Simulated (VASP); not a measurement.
# TaRu (Cmmm) in VASP: a series of runs, part 2 of 2

VASP 6.6.1. The steps go on from the part before.

### 3 Single point, r2SCAN (strain -0.0300 x Voigt [1, 0, 0, 0, 0, 0])

Contents of POSCAR:

```
TaRu
1.0
    1.6044983400     -2.3416130000      0.0000000000
    1.6044983400      2.3416130000      0.0000000000
    0.0000000000      0.0000000000      4.1624230000
Ta Ru
1 1
Direct
    0.5000000000      0.5000000000      0.5000000000
    0.0000000000      0.0000000000      0.0000000000
```

Contents of INCAR.step1:

```
SYSTEM = TaRu
ALGO = Normal
EDIFF = 1E-4
ENCUT = 520
GGA = PE
ISMEAR = 0
LASPH = .TRUE.
LCHARG = .FALSE.
LREAL = .FALSE.
LWAVE = .TRUE.
NBANDS = 20
NELM = 100
PREC = Accurate
SIGMA = 0.15
```

Contents of INCAR.step2:

```
SYSTEM = TaRu
ALGO = Normal
EDIFF = 1E-7
ENCUT = 520
ISIF = 2
ISMEAR = 0
ISTART = 1
LASPH = .TRUE.
LCHARG = .FALSE.
LMIXTAU = .TRUE.
LREAL = .FALSE.
LWAVE = .FALSE.
METAGGA = R2SCAN
NBANDS = 20
NELM = 100
PREC = Accurate
SIGMA = 0.15
```

Contents of KPOINTS:

```
k-points
0
G
  18 18 12
  0 0 0
```

Potentials or basis: VASP PAW PBE potentials, release 64 (Ta_pv, Ru_pv).

Command:

```bash
cat potpaw_PBE.64/Ta_pv/POTCAR potpaw_PBE.64/Ru_pv/POTCAR > POTCAR
cp INCAR.step1 INCAR
mpirun -np 1 vasp_std > vasp.out
cp INCAR.step2 INCAR
mpirun -np 1 vasp_std > vasp.out
```

OUTCAR:

```text
SYSTEM = TaRu
   EDIFF = 1E-7
   ENCUT = 520
   ISIF = 2
   ISMEAR = 0
   ISTART = 1
   LASPH = .TRUE.
   LREAL = .FALSE.
   METAGGA = R2SCAN
   NELM = 100
   PREC = Accurate

 ion  position               nearest neighbor table
   1  0.500  0.500  0.500-   2 2.63   2 2.63   2 2.63   2 2.63   2 3.13   2 3.13   2 3.13   2 3.13

   2  0.000  0.000  0.000-   1 2.63   1 2.63   1 2.63   1 2.63   1 3.13   1 3.13   1 3.13   1 3.13

  LATTYP: Found a base centered orthorhombic cell.
 ALAT       =     3.2089966800
 B/A-ratio  =     1.4594050624
 C/A-ratio  =     1.2971104102

  Lattice vectors:

 A1 = (   1.6044983400,  -2.3416130000,   0.0000000000)
 A2 = (   1.6044983400,   2.3416130000,   0.0000000000)
 A3 = (   0.0000000000,   0.0000000000,   4.1624230000)

Analysis of symmetry for initial positions (statically):
=====================================================================
 Subroutine PRICEL returns:
 Original cell was already a primitive cell.

 Routine SETGRP: Setting up the symmetry group for a
 base centered orthorhombic supercell.

 Subroutine GETGRP returns: Found  8 space group operations
 (whereof  8 operations were pure point group operations)
 out of a pool of  8 trial point group operations.

The static configuration has the point symmetry D_2h.

Analysis of symmetry for dynamics (positions and initial velocities):
=====================================================================
 Subroutine PRICEL returns:
 Original cell was already a primitive cell.

 Routine SETGRP: Setting up the symmetry group for a
 base centered orthorhombic supercell.

 Subroutine GETGRP returns: Found  8 space group operations
 (whereof  8 operations were pure point group operations)
 out of a pool of  8 trial point group operations.

The dynamic configuration has the point symmetry D_2h.

 Subroutine INISYM returns: Found  8 space group operations
 (whereof  8 operations are pure point group operations),
 and found     1 'primitive' translations

----------------------------------------------------------------------------------------

                                     Primitive cell

  volume of cell :      31.2774

  direct lattice vectors                    reciprocal lattice vectors
     1.604498340 -2.341613000  0.000000000     0.311623881 -0.213528025  0.000000000
     1.604498340  2.341613000  0.000000000     0.311623881  0.213528025  0.000000000
     0.000000000  0.000000000  4.162423000     0.000000000  0.000000000  0.240244684

  length of vectors
     2.838585275  2.838585275  4.162423000     0.377761381  0.377761381  0.240244684

  position of ions in fractional coordinates (direct lattice)
     0.500000000  0.500000000  0.500000000
     0.000000000  0.000000000  0.000000000

  ion indices of the primitive-cell ions
   primitive index   ion index
                 1           1
                 2           2

----------------------------------------------------------------------------------------

 KPOINTS: k-points

Automatic generation of k-mesh.
 Grid dimensions read from file:
 generate k-points for:   18   18   12

 Generating k-lattice:

  Cartesian coordinates                     Fractional coordinates (reciprocal lattice)
     0.017312438 -0.011862668  0.000000000     0.055555556 -0.000000000  0.000000000
     0.017312438  0.011862668  0.000000000    -0.000000000  0.055555556  0.000000000
     0.000000000  0.000000000  0.020020390     0.000000000  0.000000000  0.083333333

  Length of vectors
     0.020986743  0.020986743  0.020020390

  Shift w.r.t. Gamma in fractional coordinates (k-lattice)
     0.000000000  0.000000000  0.000000000

 Subroutine IBZKPT returns following result:
 ===========================================

 Found    637 irreducible k-points:

 Following reciprocal coordinates:
            Coordinates               Weight
  0.000000  0.000000  0.000000      1.000000
  0.055556 -0.000000  0.000000      4.000000
  0.111111 -0.000000  0.000000      4.000000
  0.166667  0.000000  0.000000      4.000000
  0.222222  0.000000  0.000000      4.000000
  0.277778  0.000000  0.000000      4.000000
[... 16 lines left out ...]
 -0.277778  0.055556  0.000000      4.000000
 -0.222222  0.055556  0.000000      4.000000
 [... further k-points ...]
   k-points           NKPTS =    637   k-points in BZ     NKDIM =    637   number of bands    NBANDS=     20
   number of dos      NEDOS =    301   number of ions     NIONS =      2
   total plane-waves  NPLWV =  18432
   dimension x,y,z NGX =    24 NGY =   24 NGZ =   32
   dimension x,y,z NGXF=    48 NGYF=   48 NGZF=   64
   ions per type =               1   1
   NGX,Y,Z   is equivalent  to a cutoff of  14.06, 14.06, 12.78 a.u.
   NGXF,Y,Z  is equivalent  to a cutoff of  28.11, 28.11, 25.56 a.u.
 SYSTEM =  TaRu
   PREC   = accura    normal or accurate (medium, high low for compatibility)
   ISTART =      1    job   : 0-new  1-cont  2-samecut
   ICHARG =      0    charge: 1-file 2-atom 10-const
   ISPIN  =      1    spin polarized calculation?
   LNONCOLLINEAR =      F non collinear calculations
   LSORBIT =      F    spin-orbit coupling
   LASPH  =      T    aspherical Exc in radial PAW
   ENCUT  =  520.0 eV  38.22 Ry    6.18 a.u.   5.28  5.28  7.74*2*pi/ulx,y,z
   NELM   =    100;   NELMIN=  2; NELMDL=  0     # of ELM steps
   EDIFF  = 0.1E-06   stopping-criterion for ELM
   LREAL  =      F    real-space projection
   EDIFFG = 0.1E-05   stopping-criterion for IOM
   NSW    =      0    number of steps for IOM
   IBRION =     -1    ionic relax: 0-MD 1-quasi-New 2-CG
   NFREE  =      0    steps in history (QN), initial steepest desc. (CG)
   ISIF   =      2    stress and relaxation
   ISYM   =      2    0-nonsym 1-usesym 2-fastsym
   POTIM  = 0.5000    time-step for ionic-motion
   TEBEG  =    0.0;   TEEND  =   0.0 temperature during run
   PSTRESS=    0.0 pullay stress
   NELECT =      25.0000    total number of electrons
   NUPDOWN=      -1.0000    fix difference up-down
   EMIN   =  10.00;   EMAX   =-10.00  energy-range for DOS
   EFERMI =   0.00;   METHOD = LEGACY
   ISMEAR =     0;   SIGMA  =   0.15  broadening in eV -4-tet -1-fermi 0-gaus
   EFERMI_NEDOS =   21; number of points for ismear=-14 and -15
   IALGO  =     38    algorithm
   IMIX   =      4    mixing-type and parameters
     AMIX     =   0.40;   BMIX     =  1.00
     AMIX_MAG =   1.60;   BMIX_MAG =  1.00
  volume/ion in A,a.u.               =      15.64       105.54
  Fermi-wavevector in a.u.,A,eV,Ry     =   1.519304  2.871068 31.406112  2.308284
  Thomas-Fermi vector in A             =   2.628308
   LORBIT       =      0    0 simple, 1 ext, 2 COOP (PROOUT), +10 PAW based schemes
   METAGGA = R2SCAN    functional components
   LHFCALC =     F    Hartree Fock is set to
   AEXX    =    0.0000 exact exchange contribution
   IVDW    =     0    specifies the selected vdW correction
   LEPSILON=     F    determine dielectric tensor
   LRPA    =     F    only Hartree local field effects (RPA)
 non-spin polarized calculation
 Gauss-broadening in eV      SIGMA  =   0.15
  energy-cutoff  :      520.00
  volume of cell :       31.28
 maximum number of plane-waves:       859
 NGX is ok and might be reduce to    24
   NGX = 11   NGY = 11   NGZ = 15

 number of electron      25.0000002 magnetization

 Free energy of the ion-electron system (eV)
  ---------------------------------------------------
  ext. energy  EPLUGINS =         0.00000000
  ---------------------------------------------------
  free energy    TOTEN  =       -74.30919907 eV

  energy without entropy =      -74.28610929  energy(sigma->0) =      -74.29765418

 E-fermi :   9.0426     XC(G=0): -14.5339

 val. band max:        9.0402987438   @ k =   0.3333   0.0556   0.2500
 cond. band min:       9.0448975847   @ k =  -0.1111   0.0556   0.0000
 fundamental gap:      0.0045988410
 Fermi energy:         9.0425913261

 k-point     1 :       0.0000    0.0000    0.0000
  band No.  band energies     occupation
      1     -35.2966      2.00000
      2     -35.0406      2.00000
      3     -34.8334      2.00000
      4     -26.7079      2.00000
      5     -26.2004      2.00000
      6     -26.0481      2.00000
[... 12 lines left out ...]
     19      17.8954      0.00000
     20      20.2002      0.00000

 k-point     2 :       0.0556   -0.0000    0.0000
  band No.  band energies     occupation
      1     -35.2941      2.00000
      2     -35.0464      2.00000
      3     -34.8399      2.00000
      4     -26.7071      2.00000
      5     -26.2189      2.00000
      6     -26.0642      2.00000
[... 498 lines left out ...]
 k-point    24 :      -0.2222    0.0556    0.0000
  band No.  band energies     occupation
      1     -35.2667      2.00000
      2     -35.1279      2.00000
      3     -34.9078      2.00000
      4     -26.6853      2.00000
      5     -26.5329      2.00000
      6     -26.1546      2.00000
[... 12 lines left out ...]
     19      17.8953      0.00000
     20      20.1936      0.00000

 [... further k-points ...]
[... 5 lines left out ...]
  --------------------------------------------------------------------------------------
  -------------------------------------------------------------------------------------
  Total        1.1820725      0.1283058      0.8994800     -0.0000000      0.0000000      0.0000000
  in kB       60.5513846      6.5724333     46.0756545     -0.0000000      0.0000000      0.0000000
  external PRESSURE =      37.7331575 kB  Pullay stress =       0.0000000 kB

 VOLUME and BASIS-vectors are now :
 -----------------------------------------------------------------------------
  energy-cutoff  :      520.00
  volume of cell :       31.28
      direct lattice vectors                 reciprocal lattice vectors
     1.604498340 -2.341613000  0.000000000     0.311623881 -0.213528025  0.000000000
     1.604498340  2.341613000  0.000000000     0.311623881  0.213528025  0.000000000
     0.000000000  0.000000000  4.162423000     0.000000000  0.000000000  0.240244684

 POSITION                                       TOTAL-FORCE (eV/Angst)
 -----------------------------------------------------------------------------------
      1.60450      0.00000      2.08121         0.000000      0.000000      0.000000
      0.00000      0.00000      0.00000         0.000000      0.000000      0.000000
 -----------------------------------------------------------------------------------
    total drift:                                0.000000     -0.000000      0.000000

  FREE ENERGIE OF THE ION-ELECTRON SYSTEM (eV)
  ---------------------------------------------------
  free  energy   TOTEN  =       -74.3091990658 eV

  energy  without entropy=      -74.2861092946  energy(sigma->0) =      -74.29765418
```

OUTCAR.step1:

```text
SYSTEM = TaRu
   EDIFF = 1E-4
   ENCUT = 520
   GGA = PE
   ISMEAR = 0
   LASPH = .TRUE.
   LREAL = .FALSE.
[... 776 lines left out ...]
      1.60450      0.00000      2.08121         0.000000      0.000000      0.000000
      0.00000      0.00000      0.00000         0.000000     -0.000000      0.000000
 -----------------------------------------------------------------------------------
    total drift:                                0.000000     -0.000000      0.000000

  FREE ENERGIE OF THE ION-ELECTRON SYSTEM (eV)
  ---------------------------------------------------
  free  energy   TOTEN  =       -21.2792075105 eV

  energy  without entropy=      -21.2546185625  energy(sigma->0) =      -21.26691304
```

OSZICAR.step1:

```text
N       E                     dE             d eps       ncg     rms          rms(c)
DAV:   1     0.229763416863E+03    0.22976E+03   -0.14142E+04 25488   0.129E+03
DAV:   2    -0.166489069188E+02   -0.24641E+03   -0.24091E+03 27704   0.399E+02
DAV:   3    -0.223060101706E+02   -0.56571E+01   -0.55923E+01 29812   0.620E+01
DAV:   4    -0.223480691981E+02   -0.42059E-01   -0.42010E-01 29932   0.541E+00
DAV:   5    -0.223487576029E+02   -0.68840E-03   -0.68817E-03 31132   0.608E-01    0.190E+01
DAV:   6    -0.217001790338E+02    0.64858E+00   -0.44989E+00 29428   0.144E+01    0.825E+00
DAV:   7    -0.217028146515E+02   -0.26356E-02   -0.71178E+00 28472   0.120E+01    0.707E+00
DAV:   8    -0.212816012707E+02    0.42121E+00   -0.21133E+00 29240   0.804E+00    0.932E-01
DAV:   9    -0.212795630974E+02    0.20382E-02   -0.31011E-02 30268   0.108E+00    0.233E-01
DAV:  10    -0.212791880088E+02    0.37509E-03   -0.30365E-03 29392   0.317E-01    0.851E-02
DAV:  11    -0.212792075105E+02   -0.19502E-04   -0.74769E-05 19680   0.700E-02
   1 F= -.21279208E+02 E0= -.21266913E+02  d E =-.245889E-01
```

Wall time 7.2 min (1 thread of Intel Xeon 6975P-C (Granite Rapids), shared host); peak memory 0.49 GiB.

What came out:

```yaml
Free_energy: -74.3092 eV
Pressure: 3.8 GPa
Band_gap_on_the_k_mesh: zero (an odd number of electrons rules out a gap without spin polarisation)
```

Stress tensor (GPa, compression positive):
```
6.06 0.00 0.00
0.00 0.66 0.00
0.00 0.00 4.61
```

Caveat: the cell differs from its parent crystal (strain -0.0300 x Voigt [1, 0, 0, 0, 0, 0]); the stress differs along the axes, from 1 to 6 GPa; the PAW data sets were made with another functional, which shifts forces and pressure a little; spin-orbit coupling is left out, which moves the levels of the heavy elements.
